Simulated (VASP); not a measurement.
Energy against volume of K (bcc). Method: vdW-DF2, VASP's PBE PAW potentials (set 64) (plane waves; VASP 6.6.1).

```tsv
V (Å³/atom)	E (eV/atom)
64.961	1.05160
67.034	1.04878
69.107	1.04777
71.181	1.04832
73.254	1.05021
```

Question: Fit a third-order Birch-Murnaghan equation of state.

Answer: 
```json
{
  "volume_per_atom": "69.37 Å³/atom",
  "bulk_modulus": "3.9 GPa",
  "pressure_derivative_of_the_bulk_modulus": "4.04",
  "lattice_constant_a": "0.5177 nm"
}
```

Measured: bulk modulus 3.8 GPa at 0 K (computed value slightly higher), as given by H. Levämäki et al., Physical Review B (2014), arXiv:1402.3671 [corrected for temperature and zero-point phonon effects]; a 5.212 Å at 0 K (computed value off by -0.7 %), as given by Gábor I. Csonka et al., Physical Review B (2009), arXiv:0903.4037 [low-temperature or extrapolated to 0 K; zero-point anharmonic expansion removed].

The compound is K in the bcc structure. It was relaxed first, which changed the volume by -6 %.
